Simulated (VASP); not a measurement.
# Cu2O: band edges, masses and strain, part 6 of 8

Aim: the gap of Cu2O, the masses at its band edges and their response to strain. The start is a cell from a database of measured crystal structures.

VASP 6.6.1, plane waves and PAW; the level of theory is named at each step.

So far, least gap on mesh and path (eV): step 3 (bands on a dense mesh) 0.491; step 6 (k-mesh 6×6×6, points per path segment 16) 0.491; step 8 (k-mesh 6×6×6, points per path segment 16, strain hydrostatic …) 0.525.

The database entry behind the starting cell differs from later determinations by our own check (0.1 to 0.3 % short, probably kX units), so it need not match the best structure at ambient conditions.

## 10. Bands of the strained cell, strain hydrostatic 0.5 %

Level of this step: PBEsol; plane waves and PAW (Cu, O) (VASP).

INCAR reads:

```
SYSTEM = Cu2O
PREC = Accurate
ENCUT = 520
EDIFF = 1E-06
NELM = 100
ISMEAR = 0
SIGMA = 0.02
LREAL = .FALSE.
ALGO = Normal
GGA = PS
NBANDS = 44
LORBIT = 11
LWAVE = .FALSE.
LCHARG = .FALSE.
KPAR = 4
ISIF = 2
```

POSCAR reads:

```
Cu2O
1.0
    4.2813000000      0.0000000000      0.0000000000
    0.0000000000      4.2813000000      0.0000000000
    0.0000000000      0.0000000000      4.2813000000
Cu O
4 2
Direct
    0.2500000000      0.2500000000      0.2500000000
    0.2500000000      0.7500000000      0.7500000000
    0.7500000000      0.7500000000      0.2500000000
    0.7500000000      0.2500000000      0.7500000000
    0.0000000000      0.0000000000      0.0000000000
    0.5000000000      0.5000000000      0.5000000000
```

KPOINTS reads:

```
Automatic mesh
0
Gamma
6 6 6
0 0 0
```

KPOINTS_OPT reads:

```
Line mode
16
Line-mode
Reciprocal
  0.00000000   0.00000000   0.00000000 GAMMA
  0.00000000   0.50000000   0.00000000 X

  0.00000000   0.50000000   0.00000000 X
  0.50000000   0.50000000   0.00000000 M

  0.50000000   0.50000000   0.00000000 M
  0.00000000   0.00000000   0.00000000 GAMMA

  0.00000000   0.00000000   0.00000000 GAMMA
  0.50000000   0.50000000   0.50000000 R

  0.50000000   0.50000000   0.50000000 R
  0.00000000   0.50000000   0.00000000 X

  0.50000000   0.50000000   0.00000000 M
  0.50000000   0.50000000   0.50000000 R
```

The projector-augmented-wave data sets are Cu and O (PBE family, release 64).

Launch:

```bash
> mpirun -np 4 vasp_std
```

Log:

```text
[... set-up lines as in an earlier step ...]
 entering main loop
       N       E                     dE             d eps       ncg     rms          rms(c)
DAV:   1     0.555587531332E+03    0.55559E+03   -0.23915E+04  1784   0.201E+03
DAV:   2     0.649324228246E+02   -0.49066E+03   -0.45149E+03  1776   0.411E+02
DAV:   3    -0.301722117836E+02   -0.95105E+02   -0.88290E+02  1888   0.190E+02
DAV:   4    -0.360964651378E+02   -0.59243E+01   -0.58390E+01  2420   0.563E+01
[...]
DAV:  12    -0.299090881704E+02    0.67356E-04   -0.26191E-04  2456   0.172E-01    0.165E-02
DAV:  13    -0.299090885877E+02   -0.41732E-06   -0.55972E-05  2448   0.949E-02    0.643E-03
DAV:  14    -0.299090882990E+02    0.28869E-06   -0.47074E-06  1892   0.322E-02
   1 F= -.29909088E+02 E0= -.29909088E+02  d E =-.560733E-30
 Start KPOINTS_OPT (optional k-point list driver)
k-point batch [1-20\96]
       N       E                     dE             ncg
DAV:   1     0.117465381400E+05   -0.30452E+04     1776
DAV:   2     0.227330751056E+04   -0.94732E+04     1768
DAV:   3     0.486974726437E+03   -0.17863E+04     1900
DAV:   4     0.375624891678E+03   -0.11135E+03     2332
[...]
DAV:   8     0.374018706341E+03   -0.55860E-04     2044
DAV:   9     0.374018703500E+03   -0.28402E-05     1588
DAV:  10     0.374018703163E+03   -0.33738E-06     1240
[...]
k-point batch [81-96\96]
       N       E                     dE             ncg
DAV:   1     0.143369150677E+05   -0.20934E+05     1424
DAV:   2     0.677870697810E+04   -0.75582E+04     1416
DAV:   3     0.534287147601E+04   -0.14358E+04     1536
DAV:   4     0.526229567965E+04   -0.80576E+02     1808
[...]
DAV:   8     0.526096439988E+04   -0.68623E-04     1576
DAV:   9     0.526096439608E+04   -0.38033E-05     1320
DAV:  10     0.526096439571E+04   -0.36592E-06      980
```

Wall time 32 s (4 MPI ranks of AMD EPYC 9R45, shared host); peak memory 0.88 GiB; 2.1 min of CPU time.

Parts of OUTCAR (step 10):

```text
  Total       -1.9655990     -1.9655990     -1.9655990      0.0000000      0.0000000     -0.0000000
  in kB      -40.1308654    -40.1308654    -40.1308654      0.0000000      0.0000000     -0.0000000
  external PRESSURE =     -40.1308654 kB  Pullay stress =       0.0000000 kB

 POSITION                                       TOTAL-FORCE (eV/Angst)
 -----------------------------------------------------------------------------------
      1.07032      1.07032      1.07032        -0.000000     -0.000000      0.000000
      1.07032      3.21097      3.21097         0.000000     -0.000000     -0.000000
      3.21097      3.21097      1.07032        -0.000000      0.000000      0.000000
      3.21097      1.07032      3.21097         0.000000     -0.000000     -0.000000
      0.00000      0.00000      0.00000         0.000000      0.000000      0.000000
      2.14065      2.14065      2.14065         0.000000      0.000000      0.000000
 -----------------------------------------------------------------------------------
    total drift:                               -0.000000      0.000000      0.000000

  FREE ENERGIE OF THE ION-ELECTRON SYSTEM (eV)
  ---------------------------------------------------
  free  energy   TOTEN  =       -29.9090882990 eV

  energy  without entropy=      -29.9090882990  energy(sigma->0) =      -29.90908830

[... 2 parts as in an earlier step ...]

[... 1 further part left out ...]
[key lines of the parts left out:]
E-fermi :   4.5987
```

The electronic bands at the labelled points (eV, zero at the valence-band top; v1 is the highest filled band, c1 the lowest empty one):

```
          point     v4     v3     v2     v1    c1    c2    c3    c4
              Γ  -1.53   0.00   0.00   0.00  0.46  1.23  1.23  7.81
0.47 of the way  -1.53  -1.24  -0.13  -0.13  0.92  2.03  2.49  7.12
              X  -1.16  -1.16  -0.39  -0.39  2.19  2.19  4.19  4.19
0.53 of the way  -1.21  -1.21  -0.55  -0.55  2.15  2.15  3.84  3.84
              M  -1.18  -1.18  -0.65  -0.65  1.85  1.85  3.79  3.79
0.47 of the way  -1.41  -1.25  -0.58  -0.31  1.49  2.52  3.22  5.09
              Γ  -1.53   0.00   0.00   0.00  0.46  1.23  1.23  7.81
0.47 of the way  -1.50  -0.84  -0.84  -0.41  1.66  3.06  3.06  4.72
              R  -1.01  -0.56  -0.56  -0.56  2.42  2.42  2.42  4.80
0.53 of the way  -1.29  -1.08  -0.67  -0.55  2.25  2.76  3.13  4.39
              X  -1.16  -1.16  -0.39  -0.39  2.19  2.19  4.19  4.19
      jump to M  -1.18  -1.18  -0.65  -0.65  1.85  1.85  3.79  3.79
0.47 of the way  -0.96  -0.96  -0.85  -0.59  1.69  3.28  3.33  3.33
              R  -1.01  -0.56  -0.56  -0.56  2.42  2.42  2.42  4.80
```

Of the projections kept (Cu, O), the largest for each band there; the rest of the weight can lie on other orbitals:

```
point       v4       v3       v2       v1       c1       c2       c3       c4
    Γ  Cu 1.00  Cu 0.86  Cu 0.86  Cu 0.86  Cu 0.87  Cu 1.00  Cu 1.00  Cu 0.63
    X  Cu 0.84  Cu 0.84  Cu 0.87  Cu 0.87  Cu 0.64  Cu 0.64  Cu 1.00  Cu 1.00
    M  Cu 0.84  Cu 0.84  Cu 0.87  Cu 0.87  Cu 0.88  Cu 0.88  Cu 0.51  Cu 0.51
    Γ  Cu 1.00  Cu 0.86  Cu 0.86  Cu 0.86  Cu 0.87  Cu 1.00  Cu 1.00  Cu 0.63
    R  Cu 0.97  Cu 0.92  Cu 0.92  Cu 0.92  Cu 0.54  Cu 0.54  Cu 0.54  Cu 0.63
    X  Cu 0.84  Cu 0.84  Cu 0.87  Cu 0.87  Cu 0.64  Cu 0.64  Cu 1.00  Cu 1.00
```

For the least gap on mesh and path, step 6 gave 0.491 eV; this run, with strain hydrostatic 0.5 %, gives 0.457 eV.

## 11. Strained cell, atoms relaxed, strain along x -0.5 %

INCAR: that of step 10 with these lines changed.

```diff
@@ -10,3 +10,3 @@
 GGA = PS
-NBANDS = 44
+NBANDS = 34
 LORBIT = 11
@@ -15,2 +15,5 @@
 KPAR = 4
+IBRION = 2
+NSW = 30
 ISIF = 2
+EDIFFG = -0.003
```

POSCAR: that of step 10 with these lines changed.

```diff
@@ -2,5 +2,5 @@
 1.0
-    4.2813000000      0.0000000000      0.0000000000
-    0.0000000000      4.2813000000      0.0000000000
-    0.0000000000      0.0000000000      4.2813000000
+    4.2387000000      0.0000000000      0.0000000000
+    0.0000000000      4.2600000000      0.0000000000
+    0.0000000000      0.0000000000      4.2600000000
 Cu O
```

KPOINTS is that of step 10.

Launch:

```bash
> mpirun -np 4 vasp_std
```

Log:

```text
[... set-up lines as in an earlier step ...]
 entering main loop
       N       E                     dE             d eps       ncg     rms          rms(c)
DAV:   1     0.528172574187E+03    0.52817E+03   -0.25456E+04  2720   0.260E+03
DAV:   2     0.559574362136E+02   -0.47222E+03   -0.45764E+03  2736   0.471E+02
DAV:   3    -0.302171903685E+02   -0.86175E+02   -0.83044E+02  3746   0.224E+02
DAV:   4    -0.361760408143E+02   -0.59589E+01   -0.58522E+01  4160   0.649E+01
[...]
DAV:  13    -0.299361453940E+02    0.22652E-05   -0.21882E-04  3608   0.235E-01    0.160E-02
DAV:  14    -0.299361414568E+02    0.39371E-05   -0.24466E-05  3646   0.108E-01    0.421E-03
DAV:  15    -0.299361412044E+02    0.25240E-06   -0.82038E-07  1576   0.169E-02
   1 F= -.29936141E+02 E0= -.29936141E+02  d E =-.299361E+02
[...]
reached required accuracy - stopping structural energy minimisation
```

The job ended after 15 s (4 MPI ranks; peak memory 0.81 GiB).

From OUTCAR (step 11):

```text
  Total       -0.8439983     -0.8894057     -0.8894057      0.0000000     -0.0000000      0.0000000
  in kB      -17.5792472    -18.5250174    -18.5250174      0.0000000     -0.0000000      0.0000000
  external PRESSURE =     -18.2097607 kB  Pullay stress =       0.0000000 kB

 POSITION                                       TOTAL-FORCE (eV/Angst)
 -----------------------------------------------------------------------------------
      1.05967      1.06500      1.06500         0.000000     -0.000000      0.000000
      1.05967      3.19500      3.19500         0.000000      0.000000     -0.000000
      3.17902      3.19500      1.06500        -0.000000     -0.000000     -0.000000
      3.17902      1.06500      3.19500        -0.000000      0.000000     -0.000000
      0.00000      0.00000      0.00000        -0.000000      0.000000     -0.000000
      2.11935      2.13000      2.13000        -0.000000      0.000000     -0.000000
 -----------------------------------------------------------------------------------
    total drift:                               -0.000000      0.000000      0.000000

  FREE ENERGIE OF THE ION-ELECTRON SYSTEM (eV)
  ---------------------------------------------------
  free  energy   TOTEN  =       -29.9361412044 eV

  energy  without entropy=      -29.9361412044  energy(sigma->0) =      -29.93614120

[... 1 part as in an earlier step ...]

[... 3 further parts left out ...]
[key lines of the parts left out:]
E-fermi :   4.7932
```

The run keeps the 16 symmetry operations of its start, so it cannot find a distortion of lower symmetry.

The forces vanish from the start, and no atom moves.

## 12. Bands of the strained cell, strain along x -0.5 %

INCAR: that of step 11 with these lines changed.

```diff
@@ -10,3 +10,3 @@
 GGA = PS
-NBANDS = 34
+NBANDS = 44
 LORBIT = 11
@@ -15,5 +15,2 @@
 KPAR = 4
-IBRION = 2
-NSW = 30
 ISIF = 2
-EDIFFG = -0.003
```

POSCAR is that of step 11.

KPOINTS is that of step 11.

KPOINTS_OPT reads:

```
Line mode
16
Line-mode
Reciprocal
  0.00000000   0.00000000   0.00000000 GAMMA
  0.00000000   0.00000000   0.50000000 X

  0.00000000   0.00000000   0.50000000 X
  0.00000000   0.50000000   0.50000000 M

  0.00000000   0.50000000   0.50000000 M
  0.00000000   0.00000000   0.00000000 GAMMA

  0.00000000   0.00000000   0.00000000 GAMMA
  0.50000000   0.00000000   0.00000000 Z

  0.50000000   0.00000000   0.00000000 Z
  0.50000000   0.00000000   0.50000000 R

  0.50000000   0.00000000   0.50000000 R
  0.50000000   0.50000000   0.50000000 A

  0.50000000   0.50000000   0.50000000 A
  0.50000000   0.00000000   0.00000000 Z

  0.00000000   0.00000000   0.50000000 X
  0.50000000   0.00000000   0.50000000 R

  0.00000000   0.50000000   0.50000000 M
  0.50000000   0.50000000   0.50000000 A
```

Launch:

```bash
> mpirun -np 4 vasp_std
```

Log:

```text
[... set-up lines as in an earlier step ...]
 entering main loop
       N       E                     dE             d eps       ncg     rms          rms(c)
DAV:   1     0.556978834702E+03    0.55698E+03   -0.23540E+04  3556   0.201E+03
DAV:   2     0.648592699996E+02   -0.49212E+03   -0.45245E+03  3528   0.413E+02
DAV:   3    -0.303776113395E+02   -0.95237E+02   -0.88664E+02  3792   0.191E+02
DAV:   4    -0.361728802331E+02   -0.57953E+01   -0.57134E+01  4784   0.569E+01
[...]
DAV:  12    -0.299361408182E+02    0.60647E-04   -0.23180E-04  4904   0.164E-01    0.147E-02
DAV:  13    -0.299361415664E+02   -0.74821E-06   -0.48347E-05  5012   0.847E-02    0.605E-03
DAV:  14    -0.299361413605E+02    0.20591E-06   -0.39730E-06  3308   0.290E-02
   1 F= -.29936141E+02 E0= -.29936141E+02  d E =-.551540E-29
 Start KPOINTS_OPT (optional k-point list driver)
k-point batch [1-40\144]
       N       E                     dE             ncg
DAV:   1     0.240468770028E+05   -0.21746E+05     3544
DAV:   2     0.499048538169E+04   -0.19056E+05     3520
DAV:   3     0.126563080884E+04   -0.37249E+04     3764
DAV:   4     0.103122598243E+04   -0.23440E+03     4516
[...]
DAV:   8     0.102765216405E+04   -0.14744E-03     3972
DAV:   9     0.102765215613E+04   -0.79143E-05     3188
DAV:  10     0.102765215527E+04   -0.86165E-06     2424
[...]
k-point batch [121-144\144]
       N       E                     dE             ncg
DAV:   1     0.357770046464E+05   -0.29367E+05     2156
DAV:   2     0.243136005828E+05   -0.11463E+05     2112
DAV:   3     0.220885045362E+05   -0.22251E+04     2264
DAV:   4     0.219581111593E+05   -0.13039E+03     2716
[...]
DAV:   8     0.219562629345E+05   -0.69364E-04     2344
DAV:   9     0.219562629311E+05   -0.34169E-05     1888
DAV:  10     0.219562629307E+05   -0.44031E-06     1364
```

Elapsed: 53 s, on 4 MPI ranks; peak memory 1.1 GiB.

From OUTCAR (step 12):

```text
  Total       -0.7879182     -0.8333357     -0.8333357      0.0000000      0.0000000      0.0000000
  in kB      -16.4111820    -17.3571600    -17.3571600      0.0000000      0.0000000      0.0000000
  external PRESSURE =     -17.0418340 kB  Pullay stress =       0.0000000 kB

 POSITION                                       TOTAL-FORCE (eV/Angst)
 -----------------------------------------------------------------------------------
      1.05967      1.06500      1.06500        -0.000000      0.000000     -0.000000
      1.05967      3.19500      3.19500        -0.000000     -0.000000     -0.000000
      3.17902      3.19500      1.06500         0.000000     -0.000000      0.000000
      3.17902      1.06500      3.19500         0.000000      0.000000      0.000000
      0.00000      0.00000      0.00000         0.000000      0.000000     -0.000000
      2.11935      2.13000      2.13000         0.000000      0.000000      0.000000
 -----------------------------------------------------------------------------------
    total drift:                               -0.000000      0.000000      0.000000

  FREE ENERGIE OF THE ION-ELECTRON SYSTEM (eV)
  ---------------------------------------------------
  free  energy   TOTEN  =       -29.9361413605 eV

  energy  without entropy=      -29.9361413605  energy(sigma->0) =      -29.93614136

[... 1 part as in an earlier step ...]

[... 2 further parts left out ...]
[key lines of the parts left out:]
E-fermi :   4.8260
```

The run ends at a pressure of -1.70 GPa.

## 13. Strained cell, atoms relaxed, strain along x 0.5 %

INCAR: that of step 12 with these lines changed.

```diff
@@ -10,3 +10,3 @@
 GGA = PS
-NBANDS = 44
+NBANDS = 34
 LORBIT = 11
@@ -15,2 +15,5 @@
 KPAR = 4
+IBRION = 2
+NSW = 30
 ISIF = 2
+EDIFFG = -0.003
```

POSCAR: that of step 12 with these lines changed.

```diff
@@ -2,3 +2,3 @@
 1.0
-    4.2387000000      0.0000000000      0.0000000000
+    4.2813000000      0.0000000000      0.0000000000
     0.0000000000      4.2600000000      0.0000000000
```

KPOINTS is that of step 12.

Launch:

```bash
> mpirun -np 4 vasp_std
```

Log:

```text
[... set-up lines as in an earlier step ...]
 entering main loop
       N       E                     dE             d eps       ncg     rms          rms(c)
DAV:   1     0.528560821478E+03    0.52856E+03   -0.25495E+04  2720   0.258E+03
DAV:   2     0.549070565576E+02   -0.47365E+03   -0.46011E+03  2744   0.471E+02
DAV:   3    -0.304958539498E+02   -0.85403E+02   -0.82247E+02  3794   0.223E+02
DAV:   4    -0.361525277928E+02   -0.56567E+01   -0.55688E+01  4138   0.642E+01
[...]
DAV:  13    -0.299254539042E+02    0.32880E-05   -0.22196E-04  3606   0.233E-01    0.155E-02
DAV:  14    -0.299254501528E+02    0.37515E-05   -0.23823E-05  3672   0.107E-01    0.450E-03
DAV:  15    -0.299254498587E+02    0.29404E-06   -0.85332E-07  1570   0.175E-02
   1 F= -.29925450E+02 E0= -.29925450E+02  d E =-.299254E+02
[...]
reached required accuracy - stopping structural energy minimisation
```

It took 15 s on 4 MPI ranks; peak memory 0.82 GiB; 60 s of CPU time.

OUTCAR, selected parts (step 13):

```text
  Total       -1.4899724     -1.4426555     -1.4426555     -0.0000000      0.0000000      0.0000000
  in kB      -30.7251450    -29.7494096    -29.7494096     -0.0000000      0.0000000      0.0000000
  external PRESSURE =     -30.0746547 kB  Pullay stress =       0.0000000 kB

 POSITION                                       TOTAL-FORCE (eV/Angst)
 -----------------------------------------------------------------------------------
      1.07032      1.06500      1.06500        -0.000000      0.000000     -0.000000
      1.07032      3.19500      3.19500         0.000000     -0.000000      0.000000
      3.21097      3.19500      1.06500         0.000000      0.000000      0.000000
      3.21097      1.06500      3.19500        -0.000000      0.000000      0.000000
      0.00000      0.00000      0.00000         0.000000     -0.000000      0.000000
      2.14065      2.13000      2.13000         0.000000     -0.000000      0.000000
 -----------------------------------------------------------------------------------
    total drift:                               -0.000000      0.000000      0.000000

  FREE ENERGIE OF THE ION-ELECTRON SYSTEM (eV)
  ---------------------------------------------------
  free  energy   TOTEN  =       -29.9254498587 eV

  energy  without entropy=      -29.9254498587  energy(sigma->0) =      -29.92544986

[... 2 parts as in an earlier step ...]

[... 2 further parts left out ...]
[key lines of the parts left out:]
E-fermi :   4.6432
```

The forces vanish from the start, and no atom moves.

[end of part 6 of 8]

[Lines on the potential files, build, host, timing and source positions are cut from VASP's logs without a mark.]

[Logs are printed without paths, hosts, clocks, repeated set-up lines and the standing remarks that a program may print on its own settings, such as how far it seeks lower states.]

[Hosts, paths, dates, database ids (printed as entryN), source tags and the programs' standing remarks are cut or masked in the printed files.]

[In band tables of VASP the shares of atoms and orbitals are scaled to a sum of 1 inside the atoms' spheres.]
